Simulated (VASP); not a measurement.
The system is CrBr2.

```
Br Cr
1.0
     3.74467   -1.83106    0.00000
     3.74467    1.83106    0.00000
    -0.72685    0.00000    6.46595
Br Cr
2 1
Direct
  0.35423 0.35423 0.76677
  0.64577 0.64577 0.23323
  0.00000 0.00000 0.00000
```

The cell is a database's computed one.

```yaml
Program: VASP 6.6.1
Task: relaxation of cell and atoms
Functional: PBEsol
Potentials_or_basis: VASP PAW PBE potentials, release 64 (Br, Cr_pv)
Cutoff: 600 eV
k_mesh: 6 × 6 × 3
Occupations: fermi-dirac, width 0.05 eV
Spin: collinear spin, ferromagnetic start
Starting_moments: "[0.0, 0.0, 3.0] μB"
```

At the start: pressure -2.3 GPa; volume 29.56 Å³/atom.

Q: Where does the relaxation end?

A: Over 18 steps the energy falls by 17.1 meV/atom and the volume is 27.13 Å³/atom (-8.2 %); space group C2/m (No. 12, to 0.05 Å); moment 4.00 μB per cell.

The path:
| step | energy change (eV) | largest force (eV/Å) | pressure (GPa) | volume (Å³) |
| --- | --- | --- | --- | --- |
| 1 | 0.0000 | 0.3847 | -2.34 | 88.67 |
| 2 | -0.0291 | 0.2927 | 0.98 | 83.25 |
| 3 | -0.0370 | 0.0826 | -0.18 | 84.88 |
| 4 | -0.0408 | 0.0658 | -0.14 | 84.32 |
| 5 | -0.0484 | 0.0209 | -0.01 | 82.62 |
| 6 | -0.0414 | 0.0639 | 0.52 | 79.20 |
| 7 | -0.0497 | 0.0139 | 0.06 | 81.75 |
| 8 | -0.0510 | 0.0290 | -0.12 | 81.77 |
| 9 | -0.0510 | 0.0327 | -0.18 | 81.77 |
| 10 | -0.0509 | 0.0577 | 0.22 | 81.09 |
| 11 | -0.0513 | 0.0066 | 0.05 | 81.47 |
| 12 | -0.0513 | 0.0005 | -0.04 | 81.52 |
| 13 | -0.0513 | 0.0031 | -0.03 | 81.50 |
| 14 | -0.0513 | 0.0049 | -0.02 | 81.48 |
| 15 | -0.0513 | 0.0044 | 0.01 | 81.45 |
| 16 | -0.0514 | 0.0045 | 0.02 | 81.35 |
| 17 | -0.0514 | 0.0128 | -0.04 | 81.44 |
| 18 | -0.0514 | 0.0069 | 0.00 | 81.39 |

Final structure:
```
Br Cr
1.0
     3.53558   -1.79937    0.04573
     3.53558    1.79937    0.04573
    -0.60826    0.00000    6.38925
Br Cr
2 1
Direct
  0.35210 0.35210 0.76806
  0.64790 0.64790 0.23194
  0.00000 0.00000 0.00000
```

Caveat: the PAW data sets were made with another functional, which shifts forces and pressure a little; this functional lacks dispersion, which binds the layers, so the pressure and a relaxed spacing across them are unreliable.

Time and hardware: the PBEsol cell relaxation behind this (3 atoms in its input) needed 14 min of wall time on one MPI rank of Intel Xeon 6975P-C (Granite Rapids). Launch command: `mpirun -np 1 vasp_std > vasp.out`. The host was shared, so the time is rough.
